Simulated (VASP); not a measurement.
# LiZn (Fd-3m) in VASP: notebook

The runs below take LiZn through single point, relaxation of cell and atoms, with PBEsol.

Everything below comes from runs of VASP 6.6.1. Logs are shortened: lines on timing, memory, paths and dates and some standing lists are left out, and cuts for length are marked.

## 1. The cell of the first run

The structure is cubic, space group Fd-3m (No. 227). Conventional cell: a = 6.066 Å, b = 6.066 Å, c = 6.066 Å, α = 90.00°, β = 90.00°, γ = 90.00°. Within 3.5 Å of Li (site symmetry -43m) lie 4 Li at 2.63 Å and 10 Zn at 2.63 to 3.03 Å. Zn (site symmetry -43m) has 10 Li at 2.63 to 3.03 Å and 4 Zn at 2.63 Å within 3.5 Å.

## 2. Single point, PBEsol

Input file INCAR:

```
  PREC = Accurate
  ENCUT = 520
  EDIFF = 1E-6
  ISMEAR = -1
  SIGMA = 0.02
  LREAL = False
  LASPH = True
  NELM = 60
  ALGO = Normal
  ISIF = 2
  LWAVE = False
  LCHARG = False
  GGA = PS
  NBANDS = 23
```

Input file KPOINTS:

```
Automatic mesh
0
Gamma
  6 6 6
```

Input file POSCAR:

```
LiZn
1.0
    0.0000000000      3.0329206133      3.0329206133
    3.0329206133      0.0000000000      3.0329206133
    3.0329206133      3.0329206133      0.0000000000
Li Zn
2 2
Direct
    0.0000000000      0.0000000000      0.0000000000
    0.2500000000      0.2500000000      0.2500000000
    0.5000000000      0.5000000000      0.5000000000
    0.7500000000      0.7500000000      0.7500000000
```

Potentials or basis: VASP PAW PBE potentials, release 64 (Li_sv, Zn).

Command:

```
cat potpaw_PBE.64/Li_sv/POTCAR potpaw_PBE.64/Zn/POTCAR > POTCAR
mpirun -np 1 vasp_std > vasp.out
```

OUTCAR:

```text
PREC = Accurate
   ENCUT = 520
   EDIFF = 1E-6
   ISMEAR = -1
   LREAL = False
   LASPH = True
   NELM = 60
   ISIF = 2
   GGA = PS

 ion  position               nearest neighbor table
   1  0.000  0.000  0.000-   4 2.63   4 2.63   4 2.63   4 2.63
   2  0.250  0.250  0.250-   3 2.63   3 2.63   3 2.63   3 2.63
   3  0.500  0.500  0.500-   2 2.63   2 2.63   2 2.63   2 2.63   4 2.63   4 2.63   4 2.63   4 2.63

   4  0.750  0.750  0.750-   3 2.63   3 2.63   3 2.63   1 2.63   3 2.63   1 2.63   1 2.63   1 2.63

  LATTYP: Found a face centered cubic cell.
 ALAT       =     6.0658412266

  Lattice vectors:

 A1 = (   0.0000000000,   3.0329206133,   3.0329206133)
 A2 = (   3.0329206133,   0.0000000000,   3.0329206133)
 A3 = (   3.0329206133,   3.0329206133,   0.0000000000)

Analysis of symmetry for initial positions (statically):
=====================================================================
 Subroutine PRICEL returns:
 Original cell was already a primitive cell.

 Routine SETGRP: Setting up the symmetry group for a
 face centered cubic supercell.

 Subroutine GETGRP returns: Found 48 space group operations
 (whereof 24 operations were pure point group operations)
 out of a pool of 48 trial point group operations.

The static configuration has the point symmetry T_d .
 The point group associated with its full space group is O_h .

Analysis of symmetry for dynamics (positions and initial velocities):
=====================================================================
 Subroutine PRICEL returns:
 Original cell was already a primitive cell.

 Routine SETGRP: Setting up the symmetry group for a
 face centered cubic supercell.

 Subroutine GETGRP returns: Found 48 space group operations
 (whereof 24 operations were pure point group operations)
 out of a pool of 48 trial point group operations.

The dynamic configuration has the point symmetry T_d .
 The point group associated with its full space group is O_h .

 Subroutine INISYM returns: Found 48 space group operations
 (whereof 24 operations are pure point group operations),
 and found     1 'primitive' translations

----------------------------------------------------------------------------------------

                                     Primitive cell

  volume of cell :      55.7973

  direct lattice vectors                    reciprocal lattice vectors
     0.000000000  3.032920613  3.032920613    -0.164857596  0.164857596  0.164857596
     3.032920613  0.000000000  3.032920613     0.164857596 -0.164857596  0.164857596
     3.032920613  3.032920613  0.000000000     0.164857596  0.164857596 -0.164857596

  length of vectors
     4.289197465  4.289197465  4.289197465     0.285541732  0.285541732  0.285541732

  position of ions in fractional coordinates (direct lattice)
     0.000000000  0.000000000  0.000000000
     0.250000000  0.250000000  0.250000000
     0.500000000  0.500000000  0.500000000
     0.750000000  0.750000000  0.750000000

  ion indices of the primitive-cell ions
   primitive index   ion index
                 1           1
                 2           2
                 3           3
                 4           4

----------------------------------------------------------------------------------------

 KPOINTS: Automatic mesh

Automatic generation of k-mesh.
 Grid dimensions read from file:
 generate k-points for:    6    6    6

 Generating k-lattice:

  Cartesian coordinates                     Fractional coordinates (reciprocal lattice)
    -0.027476266  0.027476266  0.027476266     0.166666667  0.000000000  0.000000000
     0.027476266 -0.027476266  0.027476266     0.000000000  0.166666667  0.000000000
     0.027476266  0.027476266 -0.027476266     0.000000000  0.000000000  0.166666667

  Length of vectors
     0.047590289  0.047590289  0.047590289

  Shift w.r.t. Gamma in fractional coordinates (k-lattice)
     0.000000000  0.000000000  0.000000000

 Subroutine IBZKPT returns following result:
 ===========================================

 Found     16 irreducible k-points:

 Following reciprocal coordinates:
            Coordinates               Weight
  0.000000  0.000000  0.000000      1.000000
  0.166667  0.000000  0.000000      8.000000
  0.333333  0.000000  0.000000      8.000000
  0.500000  0.000000  0.000000      4.000000
  0.166667  0.166667  0.000000      6.000000
  0.333333  0.166667  0.000000     24.000000
[... 8 lines left out ...]
 -0.333333  0.333333  0.166667     24.000000
 -0.333333  0.500000  0.166667     12.000000
   k-points           NKPTS =     16   k-points in BZ     NKDIM =     16   number of bands    NBANDS=     23
   number of dos      NEDOS =    301   number of ions     NIONS =      4
   total plane-waves  NPLWV =  32768
   dimension x,y,z NGX =    32 NGY =   32 NGZ =   32
   dimension x,y,z NGXF=    64 NGYF=   64 NGZF=   64
   ions per type =               2   2
   NGX,Y,Z   is equivalent  to a cutoff of  12.40, 12.40, 12.40 a.u.
   NGXF,Y,Z  is equivalent  to a cutoff of  24.81, 24.81, 24.81 a.u.
 SYSTEM =  unknown system
   PREC   = accura    normal or accurate (medium, high low for compatibility)
   ISTART =      0    job   : 0-new  1-cont  2-samecut
   ICHARG =      2    charge: 1-file 2-atom 10-const
   ISPIN  =      1    spin polarized calculation?
   LNONCOLLINEAR =      F non collinear calculations
   LSORBIT =      F    spin-orbit coupling
   LASPH  =      T    aspherical Exc in radial PAW
   ENCUT  =  520.0 eV  38.22 Ry    6.18 a.u.   7.98  7.98  7.98*2*pi/ulx,y,z
   NELM   =     60;   NELMIN=  2; NELMDL= -5     # of ELM steps
   EDIFF  = 0.1E-05   stopping-criterion for ELM
   LREAL  =      F    real-space projection
   EDIFFG = 0.1E-04   stopping-criterion for IOM
   NSW    =      0    number of steps for IOM
   IBRION =     -1    ionic relax: 0-MD 1-quasi-New 2-CG
   NFREE  =      0    steps in history (QN), initial steepest desc. (CG)
   ISIF   =      2    stress and relaxation
   ISYM   =      2    0-nonsym 1-usesym 2-fastsym
   POTIM  = 0.5000    time-step for ionic-motion
   TEBEG  =    0.0;   TEEND  =   0.0 temperature during run
   PSTRESS=    0.0 pullay stress
   NELECT =      30.0000    total number of electrons
   NUPDOWN=      -1.0000    fix difference up-down
   EMIN   =  10.00;   EMAX   =-10.00  energy-range for DOS
   EFERMI =   0.00;   METHOD = LEGACY
   ISMEAR =    -1;   SIGMA  =   0.02  broadening in eV -4-tet -1-fermi 0-gaus
   EFERMI_NEDOS =   21; number of points for ismear=-14 and -15
   IALGO  =     38    algorithm
   IMIX   =      4    mixing-type and parameters
     AMIX     =   0.40;   BMIX     =  1.00
     AMIX_MAG =   1.60;   BMIX_MAG =  1.00
  volume/ion in A,a.u.               =      13.95        94.13
  Fermi-wavevector in a.u.,A,eV,Ry     =   1.331203  2.515608 24.110895  1.772101
  Thomas-Fermi vector in A             =   2.460232
   LORBIT       =      0    0 simple, 1 ext, 2 COOP (PROOUT), +10 PAW based schemes
   GGA     = PS    functional components
   LHFCALC =     F    Hartree Fock is set to
   AEXX    =    0.0000 exact exchange contribution
   IVDW    =     0    specifies the selected vdW correction
   LEPSILON=     F    determine dielectric tensor
   LRPA    =     F    only Hartree local field effects (RPA)
 non-spin polarized calculation
  energy-cutoff  :      520.00
  volume of cell :       55.80
 maximum number of plane-waves:      1524
   NGX = 15   NGY = 15   NGZ = 15

 number of electron      30.0000021 magnetization

 Free energy of the ion-electron system (eV)
  ---------------------------------------------------
  ext. energy  EPLUGINS =         0.00000000
  ---------------------------------------------------
  free energy    TOTEN  =        -7.87276368 eV

  energy without entropy =       -7.86496335  energy(sigma->0) =       -7.86886352

 E-fermi :   2.2192     XC(G=0): -10.1422

 val. band max:        2.2119135029   @ k =  -0.1667   0.1667   0.0000
 cond. band min:       2.2368776469   @ k =   0.5000   0.3333   0.1667
 fundamental gap:      0.0249641439
 Fermi energy:         2.2192322776

 k-point     1 :       0.0000    0.0000    0.0000
  band No.  band energies     occupation
      1     -42.9792      2.00000
      2     -42.9119      2.00000
      3      -5.6303      2.00000
      4      -5.1208      2.00000
      5      -5.1208      2.00000
      6      -5.1208      2.00000
[... 15 lines left out ...]
     22       8.5633      0.00000
     23       8.5633      0.00000

 k-point     2 :       0.1667    0.0000    0.0000
  band No.  band energies     occupation
      1     -42.9759      2.00000
      2     -42.9153      2.00000
      3      -5.4028      2.00000
      4      -5.1676      2.00000
      5      -5.1676      2.00000
      6      -5.1078      2.00000
[... 15 lines left out ...]
     22       8.8169      0.00000
     23      10.1389      0.00000

 k-point     3 :       0.3333    0.0000    0.0000
  band No.  band energies     occupation
      1     -42.9677      2.00000
      2     -42.9233      2.00000
      3      -5.1654      2.00000
      4      -5.1654      2.00000
      5      -5.1226      2.00000
      6      -5.0571      2.00000
[... 15 lines left out ...]
     22      10.1064      0.00000
     23      12.2246      0.00000
[... 287 lines left out ...]
 k-point    15 :      -0.3333    0.3333    0.1667
  band No.  band energies     occupation
      1     -42.9537      2.00000
      2     -42.9370      2.00000
      3      -5.2131      2.00000
      4      -5.2021      2.00000
      5      -5.0571      2.00000
      6      -4.9784      2.00000
[... 15 lines left out ...]
     22      12.0695      0.00000
     23      13.9796      0.00000

 k-point    16 :      -0.3333    0.5000    0.1667
  band No.  band energies     occupation
      1     -42.9453      2.00000
      2     -42.9453      2.00000
      3      -5.2089      2.00000
      4      -5.2089      2.00000
      5      -5.0378      2.00000
      6      -5.0378      2.00000
[... 15 lines left out ...]
     22      13.3621      0.00000
     23      14.5203      0.00000

------------------------ aborting loop because EDIFF is reached ----------------------------------------

  FORCE on cell =-STRESS in cart. coord.  units (eV):
  Direction    XX          YY          ZZ          XY          YZ          ZX
  --------------------------------------------------------------------------------------
  -------------------------------------------------------------------------------------
  Total       -0.0106511     -0.0106511     -0.0106511      0.0000000      0.0000000     -0.0000000
  in kB       -0.3058373     -0.3058373     -0.3058373      0.0000000      0.0000000     -0.0000000
  external PRESSURE =      -0.3058373 kB  Pullay stress =       0.0000000 kB

 VOLUME and BASIS-vectors are now :
 -----------------------------------------------------------------------------
  energy-cutoff  :      520.00
  volume of cell :       55.80
      direct lattice vectors                 reciprocal lattice vectors
     0.000000000  3.032920613  3.032920613    -0.164857596  0.164857596  0.164857596
     3.032920613  0.000000000  3.032920613     0.164857596 -0.164857596  0.164857596
     3.032920613  3.032920613  0.000000000     0.164857596  0.164857596 -0.164857596

 POSITION                                       TOTAL-FORCE (eV/Angst)
 -----------------------------------------------------------------------------------
      0.00000      0.00000      0.00000        -0.000000     -0.000000     -0.000000
      1.51646      1.51646      1.51646         0.000000      0.000000      0.000000
      3.03292      3.03292      3.03292         0.000000      0.000000      0.000000
      4.54938      4.54938      4.54938        -0.000000     -0.000000     -0.000000
 -----------------------------------------------------------------------------------
    total drift:                               -0.000000     -0.000000      0.000000

  FREE ENERGIE OF THE ION-ELECTRON SYSTEM (eV)
  ---------------------------------------------------
  free  energy   TOTEN  =        -7.8727636771 eV

  energy  without entropy=       -7.8649633539  energy(sigma->0) =       -7.86886352
```

Wall time 17 s (1 thread of Intel Xeon Platinum 8488C (Sapphire Rapids), shared host); peak memory 0.17 GiB.

What came out:

* Free energy: -7.8728 eV
* Band gap on the k mesh: zero (bands 15 and 16 overlap by 5.00 eV)

Levels at points of the mesh, in eV from the Fermi level:
| k point | band 11 | band 12 | band 13 | band 14 | band 15 | band 16 | band 17 | band 18 | band 19 | band 20 |
| --- | --- | --- | --- | --- | --- | --- | --- | --- | --- | --- |
| (0.00, 0.00, 0.00) | -6.90 | -6.68 | -6.68 | 3.58 | 3.58 | 3.58 | 3.70 | 3.70 | 3.70 | 5.55 |
| (0.50, 0.00, 0.00) | -6.71 | -6.71 | -5.50 | -3.83 | 1.83 | 1.83 | 3.21 | 3.21 | 3.85 | 7.35 |
| (0.50, 0.50, 0.00) | -6.68 | -6.68 | -4.15 | -4.15 | -1.02 | -1.02 | 2.90 | 2.90 | 10.70 | 10.70 |

Caveat: the cutoff is under 1.25 times the usual one of these potentials, so pressure, stress and relaxed cells hold a basis-set (Pulay) error; the PAW data sets were made with another functional, which shifts forces and pressure a little.

(Continued in part 2 of 2.)
